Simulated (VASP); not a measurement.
# Pa (I4/mmm) in VASP: a series of runs

One crystal, Pa, is run at these levels: PBE; tasks: single point, relaxation of cell and atoms.

Program: VASP 6.6.1. These are calculated values, not measurements. Logs are shortened: lines on timing, memory, paths and dates and some standing lists are left out, and cuts for length are marked.

## Step 1: The structure

Symmetry: I4/mmm, No. 139, tetragonal system. The conventional cell has a = 3.938 Å, b = 3.938 Å, c = 3.200 Å, α = 90.00°, β = 90.00°, γ = 90.00°. Around Pa (site symmetry 4/mmm) lie 10 Pa at 3.20 to 3.21 Å.

## Step 2: Single point, PBE

The input, INCAR:

```
SYSTEM = Pa
  PREC = Accurate
  ENCUT = 520
  EDIFF = 1E-7
  ISMEAR = -1
  SIGMA = 0.1
  LREAL = .FALSE.
  LASPH = .TRUE.
  NELM = 100
  ALGO = Normal
  ISIF = 2
  LWAVE = .FALSE.
  LCHARG = .FALSE.
  GGA = PE
  NBANDS = 12
```

The input, KPOINTS:

```
regular mesh
0
G
  13 13 13
  0 0 0
```

The input, POSCAR:

```
Pa
1.0
   -1.9687634950      1.9687634950      1.5999162803
    1.9687634950     -1.9687634950      1.5999162803
    1.9687634950      1.9687634950     -1.5999162803
Pa
1
Direct
    0.0000000000      0.0000000000      0.0000000000
```

Potentials or basis: VASP PAW PBE potentials, release 64 (Pa).

Launch:

```console
$ cat potpaw_PBE.64/Pa/POTCAR > POTCAR
$ mpirun -np 1 vasp_std > vasp.out
```

OUTCAR:

```text
SYSTEM = Pa
   PREC = Accurate
   ENCUT = 520
   EDIFF = 1E-7
   ISMEAR = -1
   LREAL = .FALSE.
   LASPH = .TRUE.
   NELM = 100
   ISIF = 2
   GGA = PE

 ion  position               nearest neighbor table
   1  0.000  0.000  0.000-

  LATTYP: Found a body centered tetragonal cell.
 ALAT       =     3.9375269900
 C/A-ratio  =     0.8126503180

  Lattice vectors:

 A1 = (  -1.9687634950,   1.9687634950,   1.5999162803)
 A2 = (   1.9687634950,  -1.9687634950,   1.5999162803)
 A3 = (   1.9687634950,   1.9687634950,  -1.5999162803)

Analysis of symmetry for initial positions (statically):
=====================================================================
 Subroutine PRICEL returns:
 Original cell was already a primitive cell.

 Routine SETGRP: Setting up the symmetry group for a
 body centered tetragonal supercell.

 Subroutine GETGRP returns: Found 16 space group operations
 (whereof 16 operations were pure point group operations)
 out of a pool of 16 trial point group operations.

The static configuration has the point symmetry D_4h.

Analysis of symmetry for dynamics (positions and initial velocities):
=====================================================================
 Subroutine PRICEL returns:
 Original cell was already a primitive cell.

 Routine SETGRP: Setting up the symmetry group for a
 body centered tetragonal supercell.

 Subroutine GETGRP returns: Found 16 space group operations
 (whereof 16 operations were pure point group operations)
 out of a pool of 16 trial point group operations.

The dynamic configuration has the point symmetry D_4h.

 Subroutine INISYM returns: Found 16 space group operations
 (whereof 16 operations are pure point group operations),
 and found     1 'primitive' translations

----------------------------------------------------------------------------------------

                                     Primitive cell

  volume of cell :      24.8053

  direct lattice vectors                    reciprocal lattice vectors
    -1.968763495  1.968763495  1.599916280     0.000000000  0.253966513  0.312516352
     1.968763495 -1.968763495  1.599916280     0.253966513  0.000000000  0.312516352
     1.968763495  1.968763495 -1.599916280     0.253966513  0.253966513  0.000000000

  length of vectors
     3.211197830  3.211197830  3.211197830     0.402697728  0.402697728  0.359162887

  position of ions in fractional coordinates (direct lattice)
     0.000000000  0.000000000  0.000000000

  ion indices of the primitive-cell ions
   primitive index   ion index
                 1           1

----------------------------------------------------------------------------------------

 KPOINTS: regular mesh

Automatic generation of k-mesh.
 Grid dimensions read from file:
 generate k-points for:   13   13   13

 Generating k-lattice:

  Cartesian coordinates                     Fractional coordinates (reciprocal lattice)
     0.000000000  0.019535886  0.024039719     0.076923077  0.000000000  0.000000000
     0.019535886  0.000000000  0.024039719     0.000000000  0.076923077  0.000000000
     0.019535886  0.019535886  0.000000000     0.000000000  0.000000000  0.076923077

  Length of vectors
     0.030976748  0.030976748  0.027627914

  Shift w.r.t. Gamma in fractional coordinates (k-lattice)
     0.000000000  0.000000000  0.000000000

 Subroutine IBZKPT returns following result:
 ===========================================

 Found    196 irreducible k-points:

 Following reciprocal coordinates:
            Coordinates               Weight
  0.000000  0.000000  0.000000      1.000000
  0.076923  0.000000  0.000000      8.000000
  0.153846  0.000000  0.000000      8.000000
  0.230769  0.000000  0.000000      8.000000
  0.307692  0.000000  0.000000      8.000000
  0.384615  0.000000 -0.000000      8.000000
[... 16 lines left out ...]
  0.384615  0.153846  0.000000     16.000000
  0.461538  0.153846  0.000000     16.000000
 [... further k-points ...]
   k-points           NKPTS =    196   k-points in BZ     NKDIM =    196   number of bands    NBANDS=     12
   number of dos      NEDOS =    301   number of ions     NIONS =      1
   total plane-waves  NPLWV =  13824
   dimension x,y,z NGX =    24 NGY =   24 NGZ =   24
   dimension x,y,z NGXF=    48 NGYF=   48 NGZF=   48
   ions per type =               1
   NGX,Y,Z   is equivalent  to a cutoff of  12.42, 12.42, 12.42 a.u.
   NGXF,Y,Z  is equivalent  to a cutoff of  24.85, 24.85, 24.85 a.u.
 SYSTEM =  Pa
   PREC   = accura    normal or accurate (medium, high low for compatibility)
   ISTART =      0    job   : 0-new  1-cont  2-samecut
   ICHARG =      2    charge: 1-file 2-atom 10-const
   ISPIN  =      1    spin polarized calculation?
   LNONCOLLINEAR =      F non collinear calculations
   LSORBIT =      F    spin-orbit coupling
   LASPH  =      T    aspherical Exc in radial PAW
   ENCUT  =  520.0 eV  38.22 Ry    6.18 a.u.   5.97  5.97  5.97*2*pi/ulx,y,z
   NELM   =    100;   NELMIN=  2; NELMDL= -5     # of ELM steps
   EDIFF  = 0.1E-06   stopping-criterion for ELM
   LREAL  =      F    real-space projection
   EDIFFG = 0.1E-05   stopping-criterion for IOM
   NSW    =      0    number of steps for IOM
   IBRION =     -1    ionic relax: 0-MD 1-quasi-New 2-CG
   NFREE  =      0    steps in history (QN), initial steepest desc. (CG)
   ISIF   =      2    stress and relaxation
   ISYM   =      2    0-nonsym 1-usesym 2-fastsym
   POTIM  = 0.5000    time-step for ionic-motion
   TEBEG  =    0.0;   TEEND  =   0.0 temperature during run
   PSTRESS=    0.0 pullay stress
   NELECT =      13.0000    total number of electrons
   NUPDOWN=      -1.0000    fix difference up-down
   EMIN   =  10.00;   EMAX   =-10.00  energy-range for DOS
   EFERMI =   0.00;   METHOD = LEGACY
   ISMEAR =    -1;   SIGMA  =   0.10  broadening in eV -4-tet -1-fermi 0-gaus
   EFERMI_NEDOS =   21; number of points for ismear=-14 and -15
   IALGO  =     38    algorithm
   IMIX   =      4    mixing-type and parameters
     AMIX     =   0.40;   BMIX     =  1.00
     AMIX_MAG =   1.60;   BMIX_MAG =  1.00
  volume/ion in A,a.u.               =      24.81       167.39
  Fermi-wavevector in a.u.,A,eV,Ry     =   1.319900  2.494250 23.703214  1.742137
  Thomas-Fermi vector in A             =   2.449765
   LORBIT       =      0    0 simple, 1 ext, 2 COOP (PROOUT), +10 PAW based schemes
   GGA     = PE    functional components
   LHFCALC =     F    Hartree Fock is set to
   AEXX    =    0.0000 exact exchange contribution
   IVDW    =     0    specifies the selected vdW correction
   LEPSILON=     F    determine dielectric tensor
   LRPA    =     F    only Hartree local field effects (RPA)
 non-spin polarized calculation
  energy-cutoff  :      520.00
  volume of cell :       24.81
 maximum number of plane-waves:       690
   NGX = 11   NGY = 11   NGZ = 11

 number of electron      12.9999999 magnetization

 Free energy of the ion-electron system (eV)
  ---------------------------------------------------
  ext. energy  EPLUGINS =         0.00000000
  ---------------------------------------------------
  free energy    TOTEN  =        -9.43120582 eV

  energy without entropy =       -9.35114666  energy(sigma->0) =       -9.39117624

 E-fermi :  12.8618     XC(G=0): -12.1856

 val. band max:       12.8589962685   @ k =   0.2308   0.2308   0.2308
 cond. band min:      12.8631011927   @ k =  -0.2308   0.3846   0.0769
 fundamental gap:      0.0041049242
 Fermi energy:        12.8617866305

 k-point     1 :       0.0000    0.0000    0.0000
  band No.  band energies     occupation
      1     -29.1422      2.00000
      2      -3.7205      2.00000
      3      -3.7205      2.00000
      4      -3.1911      2.00000
      5       8.2334      2.00000
      6      12.5197      1.93672
      7      12.5197      1.93672
      8      12.6086      1.85269
      9      13.5527      0.00199
     10      14.7580      0.00000
     11      14.7580      0.00000
     12      15.4669      0.00000

 k-point     2 :       0.0769    0.0000    0.0000
  band No.  band energies     occupation
      1     -29.1100      2.00000
      2      -3.8718      2.00000
      3      -3.7968      2.00000
      4      -3.4008      2.00000
      5       8.6723      2.00000
      6      12.3081      1.99215
      7      12.3910      1.98211
      8      12.8259      1.17752
      9      13.5023      0.00330
     10      14.6924      0.00000
     11      14.7765      0.00000
     12      15.0181      0.00000

 k-point     3 :       0.1538    0.0000    0.0000
  band No.  band energies     occupation
      1     -29.0195      2.00000
      2      -4.5310      2.00000
      3      -4.0018      2.00000
      4      -3.6485      2.00000
      5       9.6844      2.00000
      6      12.0023      1.99963
      7      12.1812      1.99779
      8      13.1105      0.15355
      9      13.3948      0.00964
     10      14.5524      0.00000
     11      14.6458      0.00000
     12      14.8357      0.00000

 k-point     4 :       0.2308    0.0000    0.0000
  band No.  band energies     occupation
      1     -28.8888      2.00000
      2      -5.4778      2.00000
      3      -4.2760      2.00000
      4      -3.8195      2.00000
      5      10.2409      2.00000
      6      11.6474      1.99999
      7      12.6589      1.76758
      8      13.2735      0.03205
      9      13.3717      0.01213
     10      14.2539      0.00000
     11      14.6535      0.00000
     12      14.9223      0.00000

 k-point     5 :       0.3077    0.0000    0.0000
  band No.  band energies     occupation
      1     -28.7458      2.00000
      2      -6.3779      2.00000
      3      -4.5505      2.00000
      4      -3.9706      2.00000
      5       9.9611      2.00000
      6      11.3078      2.00000
      7      13.1444      0.11188
      8      13.5695      0.00169
      9      13.8043      0.00016
     10      14.0579      0.00001
     11      14.7995      0.00000
     12      15.0005      0.00000
[... 228 lines left out ...]
      1     -28.6715      2.00000
      2      -6.6808      2.00000
      3      -4.5805      2.00000
      4      -4.3173      2.00000
      5      10.3237      2.00000
      6      11.5473      2.00000
      7      12.7378      1.55123
      8      13.0457      0.27437
      9      13.8876      0.00007
     10      14.4083      0.00000
     11      14.9122      0.00000
     12      14.9514      0.00000

 k-point    22 :       0.3077    0.1538    0.0000
  band No.  band energies     occupation
      1     -28.5743      2.00000
      2      -7.1173      2.00000
      3      -4.9347      2.00000
      4      -4.3829      2.00000
      5      10.0764      2.00000
      6      11.4610      2.00000
      7      12.8138      1.23546
      8      13.4379      0.00627
      9      13.8814      0.00007
     10      14.6720      0.00000
     11      15.0236      0.00000
     12      15.0470      0.00000

 k-point    23 :       0.3846    0.1538    0.0000
  band No.  band energies     occupation
      1     -28.5308      2.00000
      2      -7.2730      2.00000
      3      -5.1891      2.00000
      4      -4.3735      2.00000
      5       9.9579      2.00000
      6      11.4947      2.00000
      7      12.8918      0.85088
      8      13.7109      0.00041
      9      13.8635      0.00009
     10      14.7482      0.00000
     11      15.0722      0.00000
     12      15.1437      0.00000

 k-point    24 :       0.4615    0.1538    0.0000
  band No.  band energies     occupation
      1     -28.5524      2.00000
      2      -7.1426      2.00000
      3      -5.2794      2.00000
      4      -4.2867      2.00000
      5      10.0345      2.00000
      6      11.6323      1.99999
      7      13.0418      0.28363
      8      13.7676      0.00023
      9      13.8854      0.00007
     10      14.7014      0.00000
     11      14.9551      0.00000
     12      15.0832      0.00000

 [... further k-points ...]

------------------------ aborting loop because EDIFF is reached ----------------------------------------

  FORCE on cell =-STRESS in cart. coord.  units (eV):
  Direction    XX          YY          ZZ          XY          YZ          ZX
  --------------------------------------------------------------------------------------
  -------------------------------------------------------------------------------------
  Total        0.0457692      0.0457692      0.0537716      0.0000000     -0.0000000      0.0000000
  in kB        2.9562364      2.9562364      3.4731145      0.0000000     -0.0000000      0.0000000
  external PRESSURE =       3.1285291 kB  Pullay stress =       0.0000000 kB

 VOLUME and BASIS-vectors are now :
 -----------------------------------------------------------------------------
  energy-cutoff  :      520.00
  volume of cell :       24.81
      direct lattice vectors                 reciprocal lattice vectors
    -1.968763495  1.968763495  1.599916280     0.000000000  0.253966513  0.312516352
     1.968763495 -1.968763495  1.599916280     0.253966513  0.000000000  0.312516352
     1.968763495  1.968763495 -1.599916280     0.253966513  0.253966513  0.000000000

 POSITION                                       TOTAL-FORCE (eV/Angst)
 -----------------------------------------------------------------------------------
      0.00000      0.00000      0.00000         0.000000      0.000000     -0.000000
 -----------------------------------------------------------------------------------
    total drift:                                0.000000      0.000000     -0.000000

  FREE ENERGIE OF THE ION-ELECTRON SYSTEM (eV)
  ---------------------------------------------------
  free  energy   TOTEN  =        -9.4312058218 eV

  energy  without entropy=       -9.3511466614  energy(sigma->0) =       -9.39117624
```

It took 30 s on 1 thread of Intel Xeon 6975P-C (Granite Rapids), shared host; peak memory 0.2 GiB.

Results:

* Free energy: -9.4312 eV
* Pressure: 0.3 GPa
* Band gap on the k mesh: none (metal or under the smearing width)

Caveat: spin-orbit coupling is left out, which moves the levels of the heavy elements.

## Step 3: Relaxation of cell and atoms, PBE

This run uses another cell than the first one, of 25.12 Å³/atom, 1.013 times its volume.

The input, INCAR:

```
  ALGO = Normal
  EDIFF = 1E-6
  EDIFFG = -0.03
  ENCUT = 600
  GGA = PE
  IBRION = 2
  ISIF = 3
  ISMEAR = -1
  LASPH = True
  LCHARG = False
  LREAL = False
  LWAVE = False
  NELM = 100
  NSW = 60
  PREC = Accurate
  SIGMA = 0.1
```

The input, KPOINTS:

```
k-points
0
Gamma
  13 13 13
```

The input, POSCAR:

```
Pa
1.0
   -1.9685550000      1.9685550000      1.6208100000
    1.9685550000     -1.9685550000      1.6208100000
    1.9685550000      1.9685550000     -1.6208100000
Pa
1
Direct
    0.0000000000      0.0000000000      0.0000000000
```

Potentials or basis: VASP PAW PBE potentials, release 64 (Pa).

Launch:

```console
$ cat potpaw_PBE.64/Pa/POTCAR > POTCAR
$ mpirun -np 1 vasp_std > vasp.out
```

It took 2.7 min on 1 thread of Intel Xeon 6975P-C (Granite Rapids), shared host; peak memory 0.26 GiB.

It converged, with:

* Free energy: -9.4316 eV
* Relaxed volume: 24.89 Å³/atom
* Relaxed cell: a = 3.215 Å, b = 3.215 Å, c = 3.215 Å, α = 104.38°, β = 104.38°, γ = 120.22°
* Space group after relaxing (to 0.05 Å): I4/mmm (No. 139)
* Energy gained by relaxing: 2.2 meV/atom
* Ionic steps: 5
* Pressure after relaxing: 0.0 GPa
* Band gap on the k mesh: none (metal or under the smearing width)

The path:
| step | energy change (eV) | largest force (eV/Å) | pressure (GPa) | volume (Å³) |
| --- | --- | --- | --- | --- |
| 1 | 0.0000 | 0.0000 | -0.89 | 25.12 |
| 2 | -0.0011 | 0.0000 | 1.07 | 24.62 |
| 3 | -0.0021 | 0.0000 | 0.26 | 24.82 |
| 4 | -0.0022 | 0.0000 | -0.15 | 24.93 |
| 5 | -0.0022 | 0.0000 | 0.03 | 24.89 |

Final structure:
```
Pa
1.0
    -1.97094    1.97094    1.60203
     1.97094   -1.97094    1.60203
     1.97094    1.97094   -1.60203
Pa
1
Cartesian
  0.0000 0.0000 0.0000
```

Levels at points of the mesh, in eV from the Fermi level:
```
           k point  band 3  band 4  band 5  band 6  band 7  band 8  band 9  band 10
(0.00, 0.00, 0.00)  -16.60  -16.07   -4.63   -0.34   -0.34   -0.25    0.69     1.89
```

Caveat: spin-orbit coupling is left out, which moves the levels of the heavy elements.
